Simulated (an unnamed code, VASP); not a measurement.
# FeS2 in two plane-wave programs, part 2 of 2

Wanted: the spread between two codes on one cell, functional and k mesh. The cell is taken from a series of runs on this material, whose earlier steps may have relaxed, scaled, displaced or heated it; both programs get it as it stands.

VASP 6.6.1 and the unnamed code.

So far: Set-up; VASP: single point, PBEsol.

## (3) the unnamed code: single point, PBEsol

Level of this step: the unnamed code beside VASP: Kohn-Sham DFT, plane waves, PBEsol (unnamed code).

Unnamed-code runs on norm-conserving files, of PseudoDojo where its log says so.

The same cell, functional and mesh now go to the unnamed code, which takes its cutoff from its data sets.

File input.yaml:

```yaml
crystal:
  lattice:
    - [5.4178, 0.0, 0.0]
    - [0.0, 5.4178, 0.0]
    - [0.0, 0.0, 5.4178]
  atoms:
    - { symbol: Fe, position: [0.0, 0.0, 0.0] }
    - { symbol: Fe, position: [0.5, 0.0, 0.5] }
    - { symbol: Fe, position: [0.5, 0.5, 0.0] }
    - { symbol: Fe, position: [0.0, 0.5, 0.5] }
    - { symbol: S, position: [0.38482, 0.38482, 0.38482] }
    - { symbol: S, position: [0.11518, 0.61518, 0.88482] }
    - { symbol: S, position: [0.88482, 0.11518, 0.61518] }
    - { symbol: S, position: [0.61518, 0.88482, 0.11518] }
    - { symbol: S, position: [0.61518, 0.61518, 0.61518] }
    - { symbol: S, position: [0.88482, 0.38482, 0.11518] }
    - { symbol: S, position: [0.11518, 0.88482, 0.38482] }
    - { symbol: S, position: [0.38482, 0.11518, 0.88482] }
kpoints:
  mp_grid: { grid: [4, 4, 4] }
  band_path:
    path:
      - [[0.0, 0.0, 0.0], [0.0, 0.5, 0.0], [0.5, 0.5, 0.0], [0.0, 0.0, 0.0], [0.5, 0.5, 0.5], [0.0, 0.5, 0.0]]
      - [[0.5, 0.5, 0.0], [0.5, 0.5, 0.5]]
    npoints: 6
scf:
  occupations: { method: fixed }
  n_extra_bands: 16
hamiltonian:
  xc: pbesol
  pseudopotentials: { kind: nc }
output:
  optics:
    e_range: [0, 8]
    de: 0.025
    sigma: 0.1
    nscf_kmesh: { grid: [4, 4, 4] }
    kdotp_interpolation: "on"
    bands: { spectra_wanted_up_to: 8 }
  write_bands: true
```

Run with:

```
> dft run input.yaml --threads 4 --pin off --max-ram 16384MiB --backend cpu --events-out ev --progress --plain --runs-dir out
```

Numbers of over 12 decimals in the logs are rounded to 6 here.

What it wrote:

```text
scf.n_extra_bands = 16 over 56 filled bands (N_el = 112.0): the run solves 72 bands
Engine: dft, x86_64-unknown-linux-gnu
Pseudopotentials: kind: nc
Pseudopotential: Fe, nc, valence charge 16, recommended cutoff 1224.512381 eV (normal), Fe.nc.paw (PseudoDojo's, or run here from an input of PseudoDojo's: the run reads no file of this project's for it)
Pseudopotential: S, nc, valence charge 6, recommended cutoff 707.496042 eV (normal), S.nc.paw (PseudoDojo's, or run here from an input of PseudoDojo's: the run reads no file of this project's for it)
Functional definition: PBEsol
  exchange = pbesol_x
  correlation = pbesol_c
Crystal: 12 atoms, lattice volume = 159.026 Å³
Basis set: ecut = 1224.512381 eV, 15515 PW (Γ)
Bands: 72, of which v1, the nominal top of the filled ones, is band 56 counted from 1 (55 counted from 0)
Symmetry: 24 space group operations
Space group: Pa-3 (ITA 205), of the structure as read, at distance tolerance 5.4e-5 Å
k-points: 11 of 64
Non-local potential: Fe, projectors of the file, l = 0: 2, l = 1: 2, l = 2: 2
Non-local potential: S, projectors of the file, l = 0: 2, l = 1: 2, l = 2: 2
Initial density: superposition of atomic densities (chi_scale 0.1, normalization cell, long waves kept (reshape's long-wave potential 0.00 eV rms))
Initial wavefunctions: pseudopotential atomic-orbital guess
Functional: x = pbesol(κ = 0.804, μ = 0.123457), c = pbesol(β = 0.046)
SCF iter   1: F=—  HF=-16057.119380 eV  |F-HF|=—  |Δ(HF+E_count)|=         —  Δρ=2.98e-1  dr2=1.65e2  ethr=3.10e-3  ⟨swp⟩=4.6  Hψ=2748  notcnv=0  defer=138
preconditioner: auto → Resta (q_TF=auto, 2.573 Å⁻¹)  ε∞=9.8  [insulator: Δε(μ)=0.258 eV  Ē_g=8.897 eV  n_scr=32 (ndim 8)  ℏωp=26.3 eV  f_vac=0.000  ε∞_Penn≈9.8]
SCF iter   2: F=—  HF=-16061.585901 eV  |F-HF|=—  |Δ(HF+E_count)|=    4.47e0  Δρ=3.91e-1  dr2=2.13e2  ethr=3.10e-3  ⟨swp⟩=5.2  Hψ=2029  notcnv=0  defer=143
SCF iter   3: F=—  HF=-16037.392938 eV  |F-HF|=—  |Δ(HF+E_count)|=    2.42e1  Δρ=1.13e-1  dr2=6.84e0  ethr=3.10e-3  ⟨swp⟩=4.5  Hψ=1836  notcnv=0  defer=142
SCF iter   4: F=—  HF=-16035.705291 eV  |F-HF|=—  |Δ(HF+E_count)|=    1.69e0  Δρ=3.23e-2  dr2=5.75e-1  ethr=3.10e-3  ⟨swp⟩=3.0  Hψ=1631  notcnv=0  defer=136
SCF iter   5: F=—  HF=-16035.622361 eV  |F-HF|=—  |Δ(HF+E_count)|=   8.29e-2  Δρ=1.58e-2  dr2=6.40e-2  ethr=5.14e-4  ⟨swp⟩=2.0  Hψ=914  notcnv=0  defer=141
SCF iter   6: F=—  HF=-16035.614580 eV  |F-HF|=—  |Δ(HF+E_count)|=   7.78e-3  Δρ=8.38e-3  dr2=2.15e-2  ethr=5.71e-5  ⟨swp⟩=2.0  Hψ=714  notcnv=0  defer=145
SCF iter   7: F=—  HF=-16035.608333 eV  |F-HF|=—  |Δ(HF+E_count)|=   6.25e-3  Δρ=2.53e-3  dr2=2.82e-3  ethr=1.92e-5  ⟨swp⟩=3.0  Hψ=1330  notcnv=0  defer=145
SCF iter   8: F=—  HF=-16035.607585 eV  |F-HF|=—  |Δ(HF+E_count)|=   7.48e-4  Δρ=8.31e-4  dr2=3.04e-4  ethr=2.52e-6  ⟨swp⟩=2.6  Hψ=1141  notcnv=0  defer=145
SCF iter   9: F=—  HF=-16035.607507 eV  |F-HF|=—  |Δ(HF+E_count)|=   7.75e-5  Δρ=1.17e-4  dr2=4.38e-6  ethr=2.71e-7  ⟨swp⟩=2.7  Hψ=1272  notcnv=0  defer=109
SCF iter  10: F=—  HF=-16035.608404 eV  |F-HF|=—  |Δ(HF+E_count)|=   8.97e-4  Δρ=9.40e-6  dr2=5.15e-8  ethr=8.93e-11  ⟨swp⟩=14.8  Hψ=5318  notcnv=0
SCF iter  11: F=-16035.608404 eV  HF=-16035.608404 eV  |F-HF|=9.00e-10  |Δ(HF+E_count)|=   2.65e-9  Δρ=1.54e-6  dr2=2.63e-9  ethr=4.60e-11  ⟨swp⟩=1.1  Hψ=1856  notcnv=0
SCF 1 converged in 11 iterations: F = -16035.608404 eV  dr2 = 2.63e-9
NSCF: frozen V_eff on 38 k-points
NSCF: frozen V_eff on 11 k-points
output.optics: what the bands over the 91 summed would add to eps1, eps2 and the energy-loss function is held between a lower and an upper bound (21 Lanczos steps). eps1, eps2 and their loss function (loss_summed_bands) are given on every row as the summed bands alone make them. Along an axis, on a row where the two bounds hold the loss function to about 1 % of the greater of itself and 0.5 % of |1/eps|, its cell (loss_completed) is given, with the completed eps1 and eps2 that it is formed of (a cell that is left empty reads nan in the table and null in the record). The two bounds hold it so along every axis on all 321 rows up to 8.000 eV. [rest of the remark cut]
SCF converged after 11 iterations
Free energy (F): -16035.608404 eV
Harris-Foulkes:  -16035.608404 eV  (|F-HF|=9.00e-10)
Internal energy: -16035.608404 eV  (E = F + TS)
E sigma→0 (E₀):  -16035.608404 eV
Fermi energy:    12.671499 eV
--- Per-component energies (eV) ---
  E_band       = -932.244572
  E_kinetic    = 7094.193951
  E_local      = -14898.567560  (includes V_loc(G=0)·N_el)
  E_nonlocal   = -431.160407
  E_hartree    = 4953.056653
  E_xc         = -2610.330945
  E_vxc        = -2602.823765  (∫ρ·V_xc dr)
  E_ewald      = -10142.800096
  E_smearing   = -0.000000  (= −TS)
  E_closure    = 0.000000  (closes the sum)
  Σ components = -16035.608404   (vs F -16035.608404, Δ=0.00e0)
--- Band table (eV; the first three rows and the last of 11) ---
  k-point 0: bands = [... 52 lower, 12.3668, 12.3668, 12.3668, 12.6452, 13.1958, 14.1487, 14.1487, 14.1487, ... 12 higher]
  k-point 1: bands = [... 52 lower, 12.3596, 12.4306, 12.5162, 12.6693, 13.7398, 14.0255, 14.1640, 14.2985, ... 12 higher]
  k-point 2: bands = [... 52 lower, 12.5253, 12.5253, 12.6628, 12.6628, 14.1261, 14.1261, 14.3433, 14.3433, ... 12 higher]
  k-point 10: bands = [... 52 lower, 12.3264, 12.3264, 12.3264, 12.3264, 14.0121, 14.0121, 14.0121, 14.0121, ... 12 higher]
```

Run time: 70 s. Hardware: 4 threads of Intel Xeon Platinum 8375C at 2.90GHz (Ice Lake), shared host; peak memory 2.3 GiB.

## (4) Differences

Known differences besides the potentials themselves: fixed occupations in the unnamed code, narrow Gaussian smearing in VASP; the data sets hold 112 valence electrons in the unnamed code (on norm-conserving files, of PseudoDojo where its log says so) and 80 in VASP; the cutoff is 1224.51 eV in the unnamed code and 520 eV in VASP. Total energies have different zeros and are not compared.

Both answers:

| quantity | unnamed code | VASP | difference |
| --- | --- | --- | --- |
| gap on the k mesh (eV) | 0.524 | 0.579 | -0.054 |

A gap on the mesh is an upper bound, since the band edges may lie between its points.

## (5) Outcome

| Property | Result |
| --- | --- |
| difference in gap on the k mesh (single point, PBEsol) | -0.054 eV |

What this shows: The difference in gap on the k mesh is -0.054 eV (single point, PBEsol), within the 0.08 eV picked in this series as the mark of a large difference. The data sets hold unlike numbers of valence electrons (112 in the unnamed code and 80 in VASP), so part of the differences may come from the potentials. Such differences can come from data sets, numerical settings and the points named under the comparisons, not from the functional's error against experiment.

[Lines on the potential files, build, host, timing and source positions are cut from VASP's logs without a mark.]

[Logs are printed without paths, hosts, clocks, repeated set-up lines and the standing remarks that a program may print on its own settings, such as how far it seeks lower states.]

[Hosts, paths, dates, database ids (printed as entryN), source tags and the programs' standing remarks are cut or masked in the printed files.]

[VASP runs that did not converge can be left out without a line of their own.]
